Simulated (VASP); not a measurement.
# CoB2W2 (Immm) in VASP: relaxation of cell and atoms with PBEsol

Aim: the relaxation of cell and atoms of CoB2W2 with PBEsol.

Program: VASP 6.6.1. These are calculated values, not measurements. Logs are shortened: lines on timing, memory, paths and dates and some standing lists are left out, and cuts for length are marked.

### 1 The cell of the first run

Symmetry: Immm, No. 71, orthorhombic system. The conventional cell has a = 3.160 Å, b = 4.528 Å, c = 7.048 Å, α = 90.00°, β = 90.00°, γ = 90.00°. Co (site symmetry mmm) has 4 B at 2.06 Å and 8 W at 2.63 to 2.67 Å within 2.7 Å. Within 2.5 Å of B (site symmetry m2m) lie 1 B at 1.87 Å and 2 Co at 2.06 Å and 6 W at 2.32 to 2.49 Å. Within 3.2 Å of W (site symmetry mm2) lie 6 B at 2.32 to 2.49 Å and 4 Co at 2.63 to 2.67 Å and 7 W at 2.84 to 3.16 Å.

### 2 Relaxation of cell and atoms, PBEsol

Contents of INCAR:

```
SYSTEM = CoB2W2
PREC = Accurate
ENCUT = 600
EDIFF = 1E-6
ISMEAR = 0
SIGMA = 0.1
LREAL = .False.
LASPH = .True.
NELM = 60
ALGO = Fast
ISIF = 3
LWAVE = .False.
LCHARG = .False.
GGA = PS
IBRION = 2
NSW = 100
EDIFFG = -0.005
```

Contents of KPOINTS:

```
Automatic mesh
0
Gamma
  14 14 14
  0 0 0
```

Contents of POSCAR:

```
CoB2W2
1.0
   -1.5802338384      2.2640987223      3.5239390286
    1.5802338384     -2.2640987223      3.5239390286
    1.5802338384      2.2640987223     -3.5239390286
Co B W
1 2 2
Direct
    0.0000000000      0.0000000000      0.0000000000
    0.7067447988      0.5000000000      0.2067447988
    0.2932552012      0.5000000000      0.7932552012
    0.2988451870      0.7988451870      0.5000000000
    0.7011548130      0.2011548130      0.5000000000
```

Potentials or basis: VASP PAW PBE potentials, release 64 (Co, B, W_sv).

The run is started by

```bash
$ cat potpaw_PBE.64/Co/POTCAR potpaw_PBE.64/B/POTCAR potpaw_PBE.64/W_sv/POTCAR > POTCAR
$ mpirun -np 1 vasp_std > vasp.out
```

OUTCAR:

```text
SYSTEM = CoB2W2
   PREC = Accurate
   ENCUT = 600
   EDIFF = 1E-6
   ISMEAR = 0
   LREAL = .False.
   LASPH = .True.
   NELM = 60
   ISIF = 3
   GGA = PS
   IBRION = 2
   NSW = 100
   EDIFFG = -0.005

 ion  position               nearest neighbor table
   1  0.000  0.000  0.000-   3 2.06   2 2.06   3 2.06   2 2.06   4 2.63   4 2.63   5 2.63   5 2.63
                             5 2.67   4 2.67   5 2.67   4 2.67
   2  0.707  0.500  0.207-   3 1.87   1 2.06   1 2.06   5 2.32   5 2.32   4 2.32   4 2.32   5 2.49
                             4 2.49
   3  0.293  0.500  0.793-   2 1.87   1 2.06   1 2.06   4 2.32   4 2.32   5 2.32   5 2.32   4 2.49
                             5 2.49
   4  0.299  0.799  0.500-   3 2.32   3 2.32   2 2.32   2 2.32   3 2.49   2 2.49   1 2.63   1 2.63
                             1 2.67   1 2.67   5 2.84   5 2.85   5 2.85   5 2.85   5 2.85
   5  0.701  0.201  0.500-   2 2.32   2 2.32   3 2.32   3 2.32   2 2.49   3 2.49   1 2.63   1 2.63
                             1 2.67   1 2.67   4 2.84   4 2.85   4 2.85   4 2.85   4 2.85

  LATTYP: Found a body centered orthorhombic cell.
 ALAT       =     3.1604676768
 B/A-ratio  =     1.4327618276
 C/A-ratio  =     2.2300111180

  Lattice vectors:

 A1 = (  -1.5802338384,   2.2640987223,   3.5239390286)
 A2 = (   1.5802338384,  -2.2640987223,   3.5239390286)
 A3 = (   1.5802338384,   2.2640987223,  -3.5239390286)

Analysis of symmetry for initial positions (statically):
=====================================================================
 Subroutine PRICEL returns:
 Original cell was already a primitive cell.

 Routine SETGRP: Setting up the symmetry group for a
 body centered orthorhombic supercell.

 Subroutine GETGRP returns: Found  8 space group operations
 (whereof  8 operations were pure point group operations)
 out of a pool of  8 trial point group operations.

The static configuration has the point symmetry D_2h.

Analysis of symmetry for dynamics (positions and initial velocities):
=====================================================================
 Subroutine PRICEL returns:
 Original cell was already a primitive cell.

 Routine SETGRP: Setting up the symmetry group for a
 body centered orthorhombic supercell.

 Subroutine GETGRP returns: Found  8 space group operations
 (whereof  8 operations were pure point group operations)
 out of a pool of  8 trial point group operations.

The dynamic configuration has the point symmetry D_2h.

 Subroutine INISYM returns: Found  8 space group operations
 (whereof  8 operations are pure point group operations),
 and found     1 'primitive' translations

----------------------------------------------------------------------------------------

                                     Primitive cell

  volume of cell :      50.4319

  direct lattice vectors                    reciprocal lattice vectors
    -1.580233838  2.264098722  3.523939029     0.000000000  0.220838427  0.141886677
     1.580233838 -2.264098722  3.523939029     0.316408868  0.000000000  0.141886677
     1.580233838  2.264098722 -3.523939029     0.316408868  0.220838427  0.000000000

  length of vectors
     4.476765382  4.476765382  4.476765382     0.262490838  0.346765628  0.385855132

  position of ions in fractional coordinates (direct lattice)
     0.000000000  0.000000000  0.000000000
     0.706744799  0.500000000  0.206744799
     0.293255201  0.500000000  0.793255201
     0.298845187  0.798845187  0.500000000
     0.701154813  0.201154813  0.500000000

  ion indices of the primitive-cell ions
   primitive index   ion index
                 1           1
                 2           2
                 3           3
                 4           4
                 5           5

----------------------------------------------------------------------------------------

 KPOINTS: Automatic mesh

Automatic generation of k-mesh.
 Grid dimensions read from file:
 generate k-points for:   14   14   14

 Generating k-lattice:

  Cartesian coordinates                     Fractional coordinates (reciprocal lattice)
     0.000000000  0.015774173  0.010134763     0.071428571 -0.000000000  0.000000000
     0.022600633  0.000000000  0.010134763    -0.000000000  0.071428571  0.000000000
     0.022600633  0.015774173  0.000000000     0.000000000  0.000000000  0.071428571

  Length of vectors
     0.018749346  0.024768973  0.027561081

  Shift w.r.t. Gamma in fractional coordinates (k-lattice)
     0.000000000  0.000000000  0.000000000

 Subroutine IBZKPT returns following result:
 ===========================================

 Found    428 irreducible k-points:

 Following reciprocal coordinates:
            Coordinates               Weight
  0.000000  0.000000  0.000000      1.000000
  0.071429  0.000000 -0.000000      4.000000
  0.142857  0.000000 -0.000000      4.000000
  0.214286  0.000000 -0.000000      4.000000
  0.285714  0.000000 -0.000000      4.000000
  0.357143 -0.000000  0.000000      4.000000
[... 16 lines left out ...]
  0.000000  0.142857  0.000000      4.000000
  0.071429  0.142857  0.000000      8.000000
 [... further k-points ...]
   k-points           NKPTS =    428   k-points in BZ     NKDIM =    428   number of bands    NBANDS=     25
   number of dos      NEDOS =    301   number of ions     NIONS =      5
   total plane-waves  NPLWV =  46656
   dimension x,y,z NGX =    36 NGY =   36 NGZ =   36
   dimension x,y,z NGXF=    72 NGYF=   72 NGZF=   72
   ions per type =               1   2   2
   NGX,Y,Z   is equivalent  to a cutoff of  13.37, 13.37, 13.37 a.u.
   NGXF,Y,Z  is equivalent  to a cutoff of  26.74, 26.74, 26.74 a.u.
 SYSTEM =  CoB2W2
   PREC   = accura    normal or accurate (medium, high low for compatibility)
   ISTART =      0    job   : 0-new  1-cont  2-samecut
   ICHARG =      2    charge: 1-file 2-atom 10-const
   ISPIN  =      1    spin polarized calculation?
   LNONCOLLINEAR =      F non collinear calculations
   LSORBIT =      F    spin-orbit coupling
   LASPH  =      T    aspherical Exc in radial PAW
   ENCUT  =  600.0 eV  44.10 Ry    6.64 a.u.   8.94  8.94  8.94*2*pi/ulx,y,z
   NELM   =     60;   NELMIN=  2; NELMDL= -5     # of ELM steps
   EDIFF  = 0.1E-05   stopping-criterion for ELM
   LREAL  =      F    real-space projection
   EDIFFG = -.5E-02   stopping-criterion for IOM
   NSW    =    100    number of steps for IOM
   IBRION =      2    ionic relax: 0-MD 1-quasi-New 2-CG
   NFREE  =      1    steps in history (QN), initial steepest desc. (CG)
   ISIF   =      3    stress and relaxation
   ISYM   =      2    0-nonsym 1-usesym 2-fastsym
   POTIM  = 0.5000    time-step for ionic-motion
   TEBEG  =    0.0;   TEEND  =   0.0 temperature during run
   PSTRESS=    0.0 pullay stress
   NELECT =      43.0000    total number of electrons
   NUPDOWN=      -1.0000    fix difference up-down
   EMIN   =  10.00;   EMAX   =-10.00  energy-range for DOS
   EFERMI =   0.00;   METHOD = LEGACY
   ISMEAR =     0;   SIGMA  =   0.10  broadening in eV -4-tet -1-fermi 0-gaus
   EFERMI_NEDOS =   21; number of points for ismear=-14 and -15
   IALGO  =     68    algorithm
   IMIX   =      4    mixing-type and parameters
     AMIX     =   0.40;   BMIX     =  1.00
     AMIX_MAG =   1.60;   BMIX_MAG =  1.00
  volume/ion in A,a.u.               =      10.09        68.07
  Fermi-wavevector in a.u.,A,eV,Ry     =   1.552373  2.933559 32.788143  2.409860
  Thomas-Fermi vector in A             =   2.656757
   LORBIT       =      0    0 simple, 1 ext, 2 COOP (PROOUT), +10 PAW based schemes
   GGA     = PS    functional components
   LHFCALC =     F    Hartree Fock is set to
   AEXX    =    0.0000 exact exchange contribution
   IVDW    =     0    specifies the selected vdW correction
   LEPSILON=     F    determine dielectric tensor
   LRPA    =     F    only Hartree local field effects (RPA)
 conjugate gradient relaxation of ions
 non-spin polarized calculation
 RMM-DIIS sequential band-by-band and
 Gauss-broadening in eV      SIGMA  =   0.10
  energy-cutoff  :      600.00
  volume of cell :       50.43
 maximum number of plane-waves:      1702
   NGX = 17   NGY = 17   NGZ = 17

--------------------------------------- Ionic step        1  -------------------------------------------

 number of electron      42.9999998 magnetization

 Free energy of the ion-electron system (eV)
  ---------------------------------------------------
  ext. energy  EPLUGINS =         0.00000000
  ---------------------------------------------------
  free energy    TOTEN  =       -52.05917270 eV

  energy without entropy =      -52.04696968  energy(sigma->0) =      -52.05307119

------------------------ aborting loop because EDIFF is reached ----------------------------------------

  FORCE on cell =-STRESS in cart. coord.  units (eV):
  Direction    XX          YY          ZZ          XY          YZ          ZX
  --------------------------------------------------------------------------------------
  -------------------------------------------------------------------------------------
  Total        0.1911769      0.1477865      0.1325736     -0.0000000      0.0000000      0.0000000
  in kB        6.0735265      4.6950501      4.2117491     -0.0000000      0.0000000      0.0000000
  external PRESSURE =       4.9934419 kB  Pullay stress =       0.0000000 kB
[... 297 lines left out ...]
  energy  without entropy=      -52.0470935953  energy(sigma->0) =      -52.05320893

--------------------------------------- Ionic step        9  -------------------------------------------

 number of electron      42.9999998 magnetization

 Free energy of the ion-electron system (eV)
  ---------------------------------------------------
  ext. energy  EPLUGINS =         0.00000000
  ---------------------------------------------------
  free energy    TOTEN  =       -52.05936318 eV

  energy without entropy =      -52.04712336  energy(sigma->0) =      -52.05324327

 E-fermi :  11.7184     XC(G=0): -13.9823

 val. band max:       11.7170240765   @ k =  -0.2857   0.4286   0.1429
 cond. band min:      11.7197414667   @ k =  -0.3571   0.3571   0.2143
 fundamental gap:      0.0027173903
 Fermi energy:        11.7184114611

 k-point     1 :       0.0000    0.0000    0.0000
  band No.  band energies     occupation
      1     -62.5600      2.00000
      2     -62.4658      2.00000
      3     -27.1062      2.00000
      4     -26.9968      2.00000
      5     -26.7764      2.00000
      6     -26.7037      2.00000
[... 661 lines left out ...]
     24      14.4235      0.00000
     25      14.5877      0.00000

 [... further k-points ...]

------------------------ aborting loop because EDIFF is reached ----------------------------------------

  FORCE on cell =-STRESS in cart. coord.  units (eV):
  Direction    XX          YY          ZZ          XY          YZ          ZX
  --------------------------------------------------------------------------------------
  -------------------------------------------------------------------------------------
  Total       -0.0003660     -0.0114344      0.0149796      0.0000000      0.0000000      0.0000000
  in kB       -0.0116167     -0.3628816      0.4753900      0.0000000      0.0000000      0.0000000
  external PRESSURE =       0.0336305 kB  Pullay stress =       0.0000000 kB
[... 20 lines left out ...]
  FREE ENERGIE OF THE ION-ELECTRON SYSTEM (eV)
  ---------------------------------------------------
  free  energy   TOTEN  =       -52.0593631775 eV

  energy  without entropy=      -52.0471233603  energy(sigma->0) =      -52.05324327

 reached required accuracy - stopping structural energy minimisation
```

Run time: 2.5 h. Hardware: 1 thread of Oxide Virtual Turin-like, shared host; peak memory 0.73 GiB.

Results:

```
Free energy                           : -52.0594 eV
Relaxed volume                        : 10.10 Å³/atom
Relaxed cell                          : a = 4.477 Å, b = 4.477 Å, c = 4.477 Å, α = 138.63°, β = 119.23°, γ = 76.19°
Space group after relaxing (to 0.1 Å) : Immm (No. 71)
Energy gained by relaxing             : 0.0 meV/atom
Ionic steps                           : 9
Pressure after relaxing               : 0.0 GPa
Largest force after relaxing          : 0.005 eV/Å
Band gap on the k mesh                : zero (an odd number of electrons rules out a gap without spin polarisation)
```

Forces in eV/Å, atoms in the order of the input:
```
Co   0.000  0.000  0.000
B    0.000 -0.002  0.000
B    0.000  0.002  0.000
W    0.000  0.000  0.005
W    0.000  0.000 -0.005
```

The path:
```csv
step,energy change (eV),largest force (eV/Å),pressure (GPa),volume (Å³)
1,0.0000,0.0357,0.50,50.43
2,0.0005,0.0251,-1.19,50.66
3,-0.0001,0.0243,-0.08,50.51
4,-0.0002,0.0077,-0.01,50.50
5,-0.0002,0.0050,-0.02,50.49
6,-0.0002,0.0052,-0.05,50.49
7,-0.0002,0.0060,-0.21,50.49
8,-0.0002,0.0069,0.29,50.45
9,-0.0002,0.0048,0.00,50.48
```

Final structure:
```
Co B W
1.0
    -1.58167    2.26459    3.52366
     1.58167   -2.26459    3.52366
     1.58167    2.26459   -3.52366
Co B W
1 2 2
Cartesian
  0.0000 0.0000 0.0000
  0.0000 0.9389 3.5237
  1.5817 1.3257 0.0000
  1.5817 0.0000 2.1056
  0.0000 2.2646 1.4180
```

Caveat: the PAW data sets were made with another functional, which shifts forces and pressure a little; spin-orbit coupling is left out, which moves the levels of the heavy elements; the run has no spin polarisation.
